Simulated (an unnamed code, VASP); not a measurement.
## LaTe (Fm-3m): VASP beside the unnamed code

One calculation is typed for both programs; each brings its own data sets. How far apart do they land? The cell is taken from a series of runs on this material, whose earlier steps may have relaxed, scaled, displaced or heated it; both programs get it as it stands.

Program: the unnamed code. Level of theory: plane waves, with VASP 6.6.1 beside it; r2SCAN. Results are calculated unless marked as measured.

### Step 1. The starting structure

The structure is cubic, space group Fm-3m (No. 225). The conventional cell has a = 6.494 Å, b = 6.494 Å, c = 6.494 Å, α = 90.00°, β = 90.00°, γ = 90.00°. Nearest to La lie 6 Te at 3.25 Å. Nearest to Te lie 6 La at 3.25 Å. Farther neighbours and most contacts between anions are not listed.

Structure file:

```
La Te
1.0
     0.00000    3.24713    3.24713
     3.24713    0.00000    3.24713
     3.24713    3.24713    0.00000
La Te
1 1
Direct
  0.00000 0.00000 0.00000
  0.50000 0.50000 0.50000
```

### Step 2. VASP: relaxation of cell and atoms, r2SCAN

The relaxed volume is the usual yardstick between codes: in a stiff, nearly cubic crystal its relative difference is about their pressure difference at one cell divided by the bulk modulus.

Lines of VASP's logs that name or quote its potential files are left out.

The input, INCAR:

```
SYSTEM = LaTe
  PREC = Accurate
  ENCUT = 600
  EDIFF = 1E-6
  ISMEAR = -1
  SIGMA = 0.05
  LREAL = .False.
  LASPH = .True.
  NELM = 60
  ALGO = Normal
  ISIF = 3
  LWAVE = .False.
  LCHARG = .False.
  METAGGA = R2SCAN
  LMIXTAU = .True.
  IBRION = 2
  NSW = 80
  EDIFFG = -0.01
```

The input, POSCAR:

```
LaTe
1.0
    0.0000000000      3.2471307000      3.2471307000
    3.2471307000      0.0000000000      3.2471307000
    3.2471307000      3.2471307000      0.0000000000
La Te
1 1
Direct
    0.0000000000      0.0000000000      0.0000000000
    0.5000000000      0.5000000000      0.5000000000
```

The input, KPOINTS:

```
regular mesh
0
Gamma
  10 10 10
  0 0 0
```

The projector-augmented-wave data sets are La and Te (PBE family, release 64).

Run with:

```
> mpirun -np 1 vasp_std > vasp.out
```

Numbers of over 12 decimals in the logs are rounded to 6 here.

The program printed:

```text
[banner, memory and clock lines left out]
POSCAR found type information on POSCAR LaTe
 POSCAR found :  2 types and       2 ions
|                                                                             |
|                                                                             |
|     You enforced a specific xc type in the INCAR file but a different       |
|     [... a line on the potential file left out ...]
|     I HOPE YOU KNOW WHAT YOU ARE DOING!                                     |
|                                                                             |

 LDA part: xc-table for (None), standard interpolation
 POSCAR, INCAR and KPOINTS ok, starting setup
 FFT: planning ... GRIDC
 FFT: planning ... GRID_SOFT
 FFT: planning ... GRID
 WAVECAR not read
 entering main loop
N       E                     dE             d eps       ncg     rms          rms(c)
DAV:   1     0.113380342864E+03    0.11338E+03   -0.65981E+03  1128   0.187E+03
DAV:   2    -0.476234033702E+02   -0.16100E+03   -0.15843E+03  1648   0.270E+02
DAV:   3    -0.614930372049E+02   -0.13870E+02   -0.13444E+02  1628   0.119E+02
DAV:   4    -0.627443974112E+02   -0.12514E+01   -0.11598E+01  2164   0.255E+01
DAV:   5    -0.628072178996E+02   -0.62820E-01   -0.62334E-01  1660   0.563E+00    0.438E+00
DAV:   6    -0.581656573608E+02    0.46416E+01   -0.11139E+00  2256   0.101E+01    0.329E+00
DAV:   7    -0.587168435758E+02   -0.55119E+00   -0.12084E+00  1536   0.111E+01    0.181E+00
DAV:   8    -0.586371283271E+02    0.79715E-01   -0.58770E-01  1724   0.817E+00    0.531E-01
DAV:   9    -0.588364070591E+02   -0.19928E+00   -0.18198E-01  1500   0.425E+00    0.236E-01
DAV:  10    -0.588374282712E+02   -0.10212E-02   -0.19708E-02  2224   0.162E+00    0.350E-01
DAV:  11    -0.588343680079E+02    0.30603E-02   -0.13321E-02  1488   0.913E-01    0.455E-01
DAV:  12    -0.588384528799E+02   -0.40849E-02   -0.32725E-03  1912   0.711E-01    0.259E-01
DAV:  13    -0.588400012606E+02   -0.15484E-02   -0.43804E-04  1500   0.206E-01    0.267E-01
DAV:  14    -0.588384845677E+02    0.15167E-02   -0.53959E-04  1672   0.263E-01    0.233E-01
[...]
DAV:  26    -0.588419697703E+02    0.45226E-04   -0.27371E-05  1604   0.467E-02    0.733E-02
DAV:  27    -0.588419094468E+02    0.60324E-04   -0.44659E-05  1744   0.594E-02    0.722E-02
DAV:  28    -0.588418986311E+02    0.10816E-04   -0.36195E-06  1704   0.201E-02    0.729E-02
DAV:  29    -0.588418833530E+02    0.15278E-04   -0.27871E-06  1492   0.162E-02    0.746E-02
DAV:  30    -0.588420614979E+02   -0.17814E-03   -0.35745E-04  1480   0.162E-01    0.439E-02
DAV:  31    -0.588421812747E+02   -0.11978E-03   -0.22169E-04  1992   0.141E-01    0.117E-02
DAV:  32    -0.588421823035E+02   -0.10288E-05   -0.82050E-06  1728   0.288E-02    0.307E-03
DAV:  33    -0.588421826565E+02   -0.35300E-06   -0.26517E-06  1400   0.159E-02
   1 F= -.58842183E+02 E0= -.58835798E+02  d E =-.588422E+02
       N       E                     dE             d eps       ncg     rms          rms(c)
DAV:   1    -0.588424160932E+02   -0.23379E-03   -0.86797E-03  1456   0.990E-01    0.880E-02
DAV:   2    -0.588422263127E+02    0.18978E-03   -0.83314E-04  2072   0.449E-01    0.459E-02
DAV:   3    -0.588421917212E+02    0.34591E-04   -0.20247E-04  1844   0.145E-01    0.109E-02
DAV:   4    -0.588421928998E+02   -0.11786E-05   -0.11740E-05  2080   0.324E-02    0.107E-02
DAV:   5    -0.588421931566E+02   -0.25673E-06   -0.82378E-06  1704   0.291E-02
   2 F= -.58842193E+02 E0= -.58835825E+02  d E =-.105001E-04
[... lines that VASP prints between these steps are left out, but for these:]
 reached required accuracy - stopping structural energy minimisation
```

Parts of OUTCAR (step 2):

```text
 ion  position               nearest neighbor table
   1  0.000  0.000  0.000-   2 3.25   2 3.25   2 3.25   2 3.25   2 3.25   2 3.25
   2  0.500  0.500  0.500-   1 3.25   1 3.25   1 3.25   1 3.25   1 3.25   1 3.25

----------------------------------------------------------------------------------------

  volume of cell :      68.4746

  direct lattice vectors                    reciprocal lattice vectors
     0.000000000  3.247130700  3.247130700    -0.153982099  0.153982099  0.153982099
     3.247130700  0.000000000  3.247130700     0.153982099 -0.153982099  0.153982099
     3.247130700  3.247130700  0.000000000     0.153982099  0.153982099 -0.153982099

 Following reciprocal coordinates:
            Coordinates               Weight
  0.000000  0.000000  0.000000      1.000000
  0.100000  0.000000  0.000000      8.000000
  0.200000  0.000000  0.000000      8.000000
  0.300000  0.000000  0.000000      8.000000
  0.400000  0.000000  0.000000      8.000000
  0.500000  0.000000  0.000000      4.000000
  0.100000  0.100000  0.000000      6.000000
  0.200000  0.100000  0.000000     24.000000
  0.300000  0.100000  0.000000     24.000000
  0.400000  0.100000  0.000000     24.000000
  0.500000  0.100000  0.000000     24.000000
 -0.400000  0.100000  0.000000     24.000000
 -0.300000  0.100000  0.000000     24.000000
 -0.200000  0.100000  0.000000     24.000000
 -0.100000  0.100000  0.000000     12.000000
  0.200000  0.200000  0.000000      6.000000
  0.300000  0.200000  0.000000     24.000000
  0.400000  0.200000  0.000000     24.000000
  0.500000  0.200000  0.000000     24.000000
 -0.400000  0.200000  0.000000     24.000000
 -0.300000  0.200000  0.000000     24.000000
 -0.200000  0.200000  0.000000     12.000000
  0.300000  0.300000  0.000000      6.000000
  0.400000  0.300000  0.000000     24.000000
 [... further k-points ...]
   k-points           NKPTS =     47   k-points in BZ     NKDIM =     47   number of bands    NBANDS=     12
[...]
2     -10.0706      2.00000
      3      -9.8476      2.00000
      4      -9.8355      2.00000
      5      -4.0381      2.00000
      6       3.6792      2.00000
      7       4.6021      2.00000
      8       4.7845      2.00000
      9       8.2197      1.89874
     10       9.1988      0.00000
     11       9.3195      0.00000
     12       9.6450      0.00000

 k-point    10 :       0.4000    0.1000    0.0000
  band No.  band energies     occupation
      1     -26.5706      2.00000
      2     -10.1772      2.00000
      3      -9.8482      2.00000
      4      -9.8433      2.00000
      5      -3.7755      2.00000
      6       3.1885      2.00000
      7       4.2278      2.00000
      8       4.3971      2.00000
      9       8.6206      0.01228
     10       9.4552      0.00000
     11       9.5698      0.00000
     12       9.7688      0.00000

 k-point    11 :       0.5000    0.1000    0.0000
  band No.  band energies     occupation
      1     -26.5676      2.00000
      2     -10.2330      2.00000
      3      -9.8534      2.00000
      4      -9.8431      2.00000
      5      -3.6235      2.00000
      6       2.9150      2.00000
      7       4.1052      2.00000
      8       4.1579      2.00000
      9       9.0740      0.00000
     10       9.5316      0.00000
     11       9.6163      0.00000
     12       9.8062      0.00000

 k-point    12 :      -0.4000    0.1000    0.0000
  band No.  band energies     occupation
      1     -26.5682      2.00000
      2     -10.2217      2.00000
      3      -9.8615      2.00000
      4      -9.8343      2.00000
      5      -3.6479      2.00000
      6       2.9535      2.00000
      7       4.1044      2.00000
      8       4.2202      2.00000
      9       9.0870      0.00000
     10       9.4932      0.00000
     11       9.5665      0.00000
     12       9.7869      0.00000

 [... further k-points ...]

------------------------ aborting loop because EDIFF is reached ----------------------------------------

  FORCE on cell =-STRESS in cart. coord.  units (eV):
  Direction    XX          YY          ZZ          XY          YZ          ZX
  --------------------------------------------------------------------------------------
  augment   -62.42981   -62.42981   -62.42981    -0.00000    -0.00000    -0.00000
  -------------------------------------------------------------------------------------
  Total        0.0181068      0.0181068      0.0181068      0.0000000      0.0000000      0.0000000
  in kB        0.4244767      0.4244767      0.4244767      0.0000000      0.0000000      0.0000000
  external PRESSURE =       0.4244767 kB  Pullay stress =       0.0000000 kB

 VOLUME and BASIS-vectors are now :
 -----------------------------------------------------------------------------
  energy-cutoff  :      600.00
  volume of cell :       68.34
      direct lattice vectors                 reciprocal lattice vectors
     0.000000000  3.245060636  3.245060636    -0.154080326  0.154080326  0.154080326
     3.245060636 -0.000000000  3.245060636     0.154080326 -0.154080326  0.154080326
     3.245060636  3.245060636  0.000000000     0.154080326  0.154080326 -0.154080326

 POSITION                                       TOTAL-FORCE (eV/Angst)
 -----------------------------------------------------------------------------------
      0.00000      0.00000      0.00000        -0.000000      0.000000      0.000000
      3.24506      3.24506      3.24506         0.000000     -0.000000     -0.000000
 -----------------------------------------------------------------------------------
    total drift:                               -0.000000     -0.000000      0.000000

  FREE ENERGIE OF THE ION-ELECTRON SYSTEM (eV)
  ---------------------------------------------------
  free  energy   TOTEN  =       -58.8421931566 eV

  energy  without entropy=      -58.8294572689  energy(sigma->0) =      -58.83582521

 reached required accuracy - stopping structural energy minimisation

[... 12 further parts left out ...]
```

CONTCAR:

```
LaTe
   1.00000000000000
     0.0000000000000000    3.2450606363555750    3.2450606363555750
     3.2450606363555750   -0.0000000000000000    3.2450606363555750
     3.2450606363555750    3.2450606363555750    0.0000000000000000
  La              Te
     1     1
Direct
     0.0000000000000000    0.0000000000000000    0.0000000000000000
     0.5000000000000000    0.5000000000000000    0.5000000000000000
```

(Part 1 of 2 ends here.)

[Lines on the potential files, build, host, timing and source positions are cut from VASP's logs without a mark.]

[Logs are printed without paths, hosts, clocks, repeated set-up lines and the standing remarks that a program may print on its own settings, such as how far it seeks lower states.]

[Hosts, paths, dates, database ids (printed as entryN), source tags and the programs' standing remarks are cut or masked in the printed files.]

[VASP runs that did not converge can be left out without a line of their own.]
